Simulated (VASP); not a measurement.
The system is TiPd.

```
Pd Ti
1.0
     3.18000    0.00000    0.00000
     0.00000    3.18000    0.00000
     0.00000    0.00000    3.18000
Pd Ti
1 1
Cartesian
  0.0000 0.0000 0.0000
  1.5900 1.5900 1.5900
```

```yaml
Program: VASP 6.6.1
Task: relaxation of cell and atoms
Functional: r2SCAN
Potentials_or_basis: VASP PAW PBE potentials, release 64 (Pd, Ti_sv)
Cutoff: 600 eV
k_mesh: 8 × 8 × 8
Occupations: fermi-dirac, width 0.05 eV
Spin: no spin polarisation
```

At the start: pressure -3.0 GPa; volume 16.08 Å³/atom.

Question: Where does the relaxation end?

Answer: Over 3 steps the energy falls by 2.9 meV/atom and the volume is 15.78 Å³/atom (-1.9 %); space group Pm-3m (No. 221, to 0.05 Å).

Step by step:
```
step  energy change (eV)  largest force (eV/Å)  pressure (GPa)  volume (Å³)
   1              0.0000                0.0000           -3.05        32.16
   2              0.0053                0.0000            4.56        30.76
   3             -0.0058                0.0000            0.00        31.56
```

Final structure:
```
Pd Ti
1.0
     3.16011    0.00000    0.00000
     0.00000    3.16011    0.00000
     0.00000    0.00000    3.16011
Pd Ti
1 1
Direct
  0.00000 0.00000 0.00000
  0.50000 0.50000 0.50000
```

Caveat: the PAW data sets were made with another functional, which shifts forces and pressure a little.

The r2SCAN cell relaxation behind this (2 atoms in its input) took 3.5 min (wall time) on one MPI rank of Intel Xeon Platinum 8259CL (Skylake/Cascade Lake). The command was `mpirun -np 1 vasp_std > vasp.out`. The host was shared with other jobs.
